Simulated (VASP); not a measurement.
# SrCa (P-3m1) in VASP: single point with PBEsol

Aim: the single point of SrCa with PBEsol.

Everything below comes from runs of VASP 6.6.1. Logs are shortened: lines on timing, memory, paths and dates and some standing lists are left out, and cuts for length are marked.

### 1 The cell of the first run

The structure is trigonal, space group P-3m1 (No. 164). The conventional cell has a = 4.055 Å, b = 4.055 Å, c = 13.765 Å, α = 90.00°, β = 90.00°, γ = 120.00°. Within 5.3 Å of Ca (site symmetry 3m) lie 3 Sr at 4.03 Å and 9 Ca at 4.06 to 4.54 Å. Sr (site symmetry 3m) has 3 Ca at 4.03 Å and 9 Sr at 4.05 to 4.06 Å within 5.3 Å.

### 2 Single point, PBEsol (Mg replaced by Sr, lengths x 1.102, strained)

INCAR

```
  ALGO = Normal
  EDIFF = 1E-6
  ENCUT = 520
  GGA = PS
  ISIF = 2
  ISMEAR = 0
  LASPH = T
  LCHARG = F
  LREAL = F
  LWAVE = F
  NBANDS = 28
  NELM = 100
  PREC = Accurate
  SIGMA = 0.1
```

KPOINTS

```
k-points
0
Gamma
  6 6 2
```

POSCAR

```
SrCa
1.0
    4.0552917874      0.0000000000      0.0000000000
   -2.0276458937      3.5119857076      0.0000000000
    0.0000000000      0.0000000000     13.7648493336
Ca Sr
2 2
Direct
    0.6666666700      0.3333333300      0.6414653449
    0.3333333300      0.6666666700      0.3585346551
    0.3333333300      0.6666666700      0.8801357049
    0.6666666700      0.3333333300      0.1198642951
```

Potentials or basis: VASP PAW PBE potentials, release 64 (Ca_sv, Sr_sv).

Started as:

```sh
$ cat potpaw_PBE.64/Ca_sv/POTCAR potpaw_PBE.64/Sr_sv/POTCAR > POTCAR
$ mpirun -np 1 vasp_std > vasp.out
```

OUTCAR:

```text
EDIFF = 1E-6
   ENCUT = 520
   GGA = PS
   ISIF = 2
   ISMEAR = 0
   LASPH = T
   LREAL = F
   NELM = 100
   PREC = Accurate

 ion  position               nearest neighbor table
   1  0.667  0.333  0.641-   3 4.03   3 4.03   3 4.03
   2  0.333  0.667  0.359-   4 4.03   4 4.03   4 4.03
   3  0.333  0.667  0.880-   1 4.03   1 4.03   1 4.03   4 4.05   4 4.05   4 4.05
   4  0.667  0.333  0.120-   2 4.03   2 4.03   2 4.03   3 4.05   3 4.05   3 4.05

  LATTYP: Found a hexagonal cell.
 ALAT       =     4.0552917874
 C/A-ratio  =     3.3942931989

  Lattice vectors:

 A1 = (   4.0552917874,   0.0000000000,   0.0000000000)
 A2 = (  -2.0276458937,   3.5119857076,   0.0000000000)
 A3 = (   0.0000000000,   0.0000000000,  13.7648493336)

Analysis of symmetry for initial positions (statically):
=====================================================================
 Subroutine PRICEL returns:
 Original cell was already a primitive cell.

 Routine SETGRP: Setting up the symmetry group for a
 hexagonal supercell.

 Subroutine GETGRP returns: Found 12 space group operations
 (whereof 12 operations were pure point group operations)
 out of a pool of 24 trial point group operations.

The static configuration has the point symmetry D_3d.

Analysis of symmetry for dynamics (positions and initial velocities):
=====================================================================
 Subroutine PRICEL returns:
 Original cell was already a primitive cell.

 Routine SETGRP: Setting up the symmetry group for a
 hexagonal supercell.

 Subroutine GETGRP returns: Found 12 space group operations
 (whereof 12 operations were pure point group operations)
 out of a pool of 24 trial point group operations.

The dynamic configuration has the point symmetry D_3d.

 Subroutine INISYM returns: Found 12 space group operations
 (whereof 12 operations are pure point group operations),
 and found     1 'primitive' translations

----------------------------------------------------------------------------------------

                                     Primitive cell

  volume of cell :     196.0407

  direct lattice vectors                    reciprocal lattice vectors
     4.055291787  0.000000000  0.000000000     0.246591380  0.142369600  0.000000000
    -2.027645894  3.511985708  0.000000000     0.000000000  0.284739200  0.000000000
     0.000000000  0.000000000 13.764849334     0.000000000  0.000000000  0.072648816

  length of vectors
     4.055291787  4.055291787 13.764849334     0.284739200  0.284739200  0.072648816

  position of ions in fractional coordinates (direct lattice)
     0.666666670  0.333333330  0.641465345
     0.333333330  0.666666670  0.358534655
     0.333333330  0.666666670  0.880135705
     0.666666670  0.333333330  0.119864295

  ion indices of the primitive-cell ions
   primitive index   ion index
                 1           1
                 2           2
                 3           3
                 4           4

----------------------------------------------------------------------------------------

 KPOINTS: k-points

Automatic generation of k-mesh.
 Grid dimensions read from file:
 generate k-points for:    6    6    2

 Generating k-lattice:

  Cartesian coordinates                     Fractional coordinates (reciprocal lattice)
     0.041098563  0.023728267  0.000000000     0.166666667 -0.000000000  0.000000000
     0.000000000  0.047456533  0.000000000     0.000000000  0.166666667  0.000000000
     0.000000000  0.000000000  0.036324408     0.000000000  0.000000000  0.500000000

  Length of vectors
     0.047456533  0.047456533  0.036324408

  Shift w.r.t. Gamma in fractional coordinates (k-lattice)
     0.000000000  0.000000000  0.000000000

 Subroutine IBZKPT returns following result:
 ===========================================

 Found     14 irreducible k-points:

 Following reciprocal coordinates:
            Coordinates               Weight
  0.000000  0.000000  0.000000      1.000000
  0.166667  0.000000  0.000000      6.000000
  0.333333  0.000000  0.000000      6.000000
  0.500000 -0.000000  0.000000      3.000000
  0.166667  0.166667  0.000000      6.000000
  0.333333  0.166667  0.000000     12.000000
  0.333333  0.333333  0.000000      2.000000
  0.000000  0.000000  0.500000      1.000000
  0.166667  0.000000  0.500000      6.000000
  0.333333  0.000000  0.500000      6.000000
  0.500000 -0.000000  0.500000      3.000000
  0.166667  0.166667  0.500000      6.000000
  0.333333  0.166667  0.500000     12.000000
  0.333333  0.333333  0.500000      2.000000
   k-points           NKPTS =     14   k-points in BZ     NKDIM =     14   number of bands    NBANDS=     28
   number of dos      NEDOS =    301   number of ions     NIONS =      4
   total plane-waves  NPLWV =  97200
   dimension x,y,z NGX =    30 NGY =   30 NGZ =  108
   dimension x,y,z NGXF=    60 NGYF=   60 NGZF=  216
   ions per type =               2   2
   NGX,Y,Z   is equivalent  to a cutoff of  12.30, 12.30, 13.04 a.u.
   NGXF,Y,Z  is equivalent  to a cutoff of  24.60, 24.60, 26.09 a.u.
 SYSTEM =  unknown system
   PREC   = accura    normal or accurate (medium, high low for compatibility)
   ISTART =      0    job   : 0-new  1-cont  2-samecut
   ICHARG =      2    charge: 1-file 2-atom 10-const
   ISPIN  =      1    spin polarized calculation?
   LNONCOLLINEAR =      F non collinear calculations
   LSORBIT =      F    spin-orbit coupling
   LASPH  =      T    aspherical Exc in radial PAW
   ENCUT  =  520.0 eV  38.22 Ry    6.18 a.u.   7.54  7.54 25.59*2*pi/ulx,y,z
   NELM   =    100;   NELMIN=  2; NELMDL= -5     # of ELM steps
   EDIFF  = 0.1E-05   stopping-criterion for ELM
   LREAL  =      F    real-space projection
[... 7 lines left out ...]
   TEBEG  =    0.0;   TEEND  =   0.0 temperature during run
   PSTRESS=    0.0 pullay stress
   NELECT =      40.0000    total number of electrons
   NUPDOWN=      -1.0000    fix difference up-down
   EMIN   =  10.00;   EMAX   =-10.00  energy-range for DOS
   EFERMI =   0.00;   METHOD = LEGACY
   ISMEAR =     0;   SIGMA  =   0.10  broadening in eV -4-tet -1-fermi 0-gaus
   EFERMI_NEDOS =   21; number of points for ismear=-14 and -15
   IALGO  =     38    algorithm
   IMIX   =      4    mixing-type and parameters
     AMIX     =   0.40;   BMIX     =  1.00
     AMIX_MAG =   1.60;   BMIX_MAG =  1.00
  volume/ion in A,a.u.               =      49.01       330.74
  Fermi-wavevector in a.u.,A,eV,Ry     =   0.963783  1.821286 12.638156  0.928878
  Thomas-Fermi vector in A             =   2.093358
   LORBIT       =      0    0 simple, 1 ext, 2 COOP (PROOUT), +10 PAW based schemes
   GGA     = PS    functional components
   LHFCALC =     F    Hartree Fock is set to
   AEXX    =    0.0000 exact exchange contribution
   IVDW    =     0    specifies the selected vdW correction
   LEPSILON=     F    determine dielectric tensor
   LRPA    =     F    only Hartree local field effects (RPA)
 non-spin polarized calculation
 Gauss-broadening in eV      SIGMA  =   0.10
  energy-cutoff  :      520.00
  volume of cell :      196.04
 maximum number of plane-waves:      5320
   NGX = 15   NGY = 15   NGZ = 51

 number of electron      40.0000002 magnetization

 Free energy of the ion-electron system (eV)
  ---------------------------------------------------
  ext. energy  EPLUGINS =         0.00000000
  ---------------------------------------------------
  free energy    TOTEN  =        -7.62096948 eV

  energy without entropy =       -7.58469185  energy(sigma->0) =       -7.60283066

 E-fermi :   1.6257     XC(G=0):  -7.5614

 val. band max:        1.6179234217   @ k =   0.3333   0.3333   0.5000
 cond. band min:       1.6497390980   @ k =   0.3333   0.0000   0.0000
 fundamental gap:      0.0318156762
 Fermi energy:         1.6257001805

 k-point     1 :       0.0000    0.0000    0.0000
  band No.  band energies     occupation
      1     -40.6493      2.00000
      2     -40.6486      2.00000
      3     -34.5878      2.00000
      4     -34.5728      2.00000
      5     -21.7089      2.00000
      6     -21.6952      2.00000
[... 20 lines left out ...]
     27       3.8383      0.00000
     28       3.8988      0.00000

 k-point     2 :       0.1667    0.0000    0.0000
  band No.  band energies     occupation
      1     -40.6479      2.00000
      2     -40.6473      2.00000
      3     -34.5821      2.00000
      4     -34.5689      2.00000
      5     -21.7059      2.00000
      6     -21.6939      2.00000
[... 20 lines left out ...]
     27       3.7507      0.00000
     28       3.9796      0.00000

 k-point     3 :       0.3333    0.0000    0.0000
  band No.  band energies     occupation
      1     -40.6452      2.00000
      2     -40.6447      2.00000
      3     -34.5701      2.00000
      4     -34.5615      2.00000
      5     -21.7102      2.00000
      6     -21.7090      2.00000
[... 20 lines left out ...]
     27       3.3116      0.00000
     28       3.4122      0.00000

 k-point     4 :       0.5000   -0.0000    0.0000
  band No.  band energies     occupation
      1     -40.6437      2.00000
      2     -40.6435      2.00000
      3     -34.5634      2.00000
      4     -34.5585      2.00000
      5     -21.7274      2.00000
      6     -21.7259      2.00000
[... 268 lines left out ...]
     27       3.3979      0.00000
     28       3.4788      0.00000

 k-point    13 :       0.3333    0.1667    0.5000
  band No.  band energies     occupation
      1     -40.6437      2.00000
      2     -40.6435      2.00000
      3     -34.5635      2.00000
      4     -34.5585      2.00000
      5     -21.7185      2.00000
      6     -21.7172      2.00000
[... 20 lines left out ...]
     27       3.0713      0.00000
     28       3.3145      0.00000

 k-point    14 :       0.3333    0.3333    0.5000
  band No.  band energies     occupation
      1     -40.6429      2.00000
      2     -40.6429      2.00000
      3     -34.5586      2.00000
      4     -34.5586      2.00000
      5     -21.7068      2.00000
      6     -21.7065      2.00000
[... 20 lines left out ...]
     27       2.7743      0.00000
     28       2.7743      0.00000

------------------------ aborting loop because EDIFF is reached ----------------------------------------

  FORCE on cell =-STRESS in cart. coord.  units (eV):
  Direction    XX          YY          ZZ          XY          YZ          ZX
  --------------------------------------------------------------------------------------
  -------------------------------------------------------------------------------------
  Total       -0.6246553     -0.6246553     -0.5036574      0.0000000     -0.0000000      0.0000000
  in kB       -5.1051057     -5.1051057     -4.1162289      0.0000000     -0.0000000      0.0000000
  external PRESSURE =      -4.7754801 kB  Pullay stress =       0.0000000 kB

 VOLUME and BASIS-vectors are now :
 -----------------------------------------------------------------------------
  energy-cutoff  :      520.00
  volume of cell :      196.04
      direct lattice vectors                 reciprocal lattice vectors
     4.055291787  0.000000000  0.000000000     0.246591380  0.142369600  0.000000000
    -2.027645894  3.511985708  0.000000000     0.000000000  0.284739200  0.000000000
     0.000000000  0.000000000 13.764849334     0.000000000  0.000000000  0.072648816

 POSITION                                       TOTAL-FORCE (eV/Angst)
 -----------------------------------------------------------------------------------
      2.02765      1.17066      8.82967        -0.000000      0.000000     -0.345769
     -0.00000      2.34132      4.93518         0.000000     -0.000000      0.345769
     -0.00000      2.34132     12.11494        -0.000000      0.000000     -0.194138
      2.02765      1.17066      1.64991         0.000000      0.000000      0.194138
 -----------------------------------------------------------------------------------
    total drift:                               -0.000000      0.000000      0.000000

  FREE ENERGIE OF THE ION-ELECTRON SYSTEM (eV)
  ---------------------------------------------------
  free  energy   TOTEN  =        -7.6209694782 eV

  energy  without entropy=       -7.5846918492  energy(sigma->0) =       -7.60283066
```

Wall time 46 s (1 thread of AMD EPYC 9R45 (Zen 5), shared host); peak memory 0.3 GiB.

What came out:

| Item | Value |
| --- | --- |
| Free energy | -7.6210 eV |
| Pressure | -0.5 GPa |
| Largest force | 0.346 eV/Å |
| Band gap on the k mesh | zero (bands 20 and 21 overlap by 0.24 eV) |

Forces on the atoms (eV/Å):
```
Ca   0.000  0.000 -0.346
Ca   0.000  0.000  0.346
Sr   0.000  0.000 -0.194
Sr   0.000  0.000  0.194
```

Caveat: the cell differs from its parent crystal (Mg replaced by Sr, lengths x 1.102, strained); the PAW data sets were made with another functional, which shifts forces and pressure a little.

The gap in the log of VASP goes by the Fermi energy; the results here count the filled bands.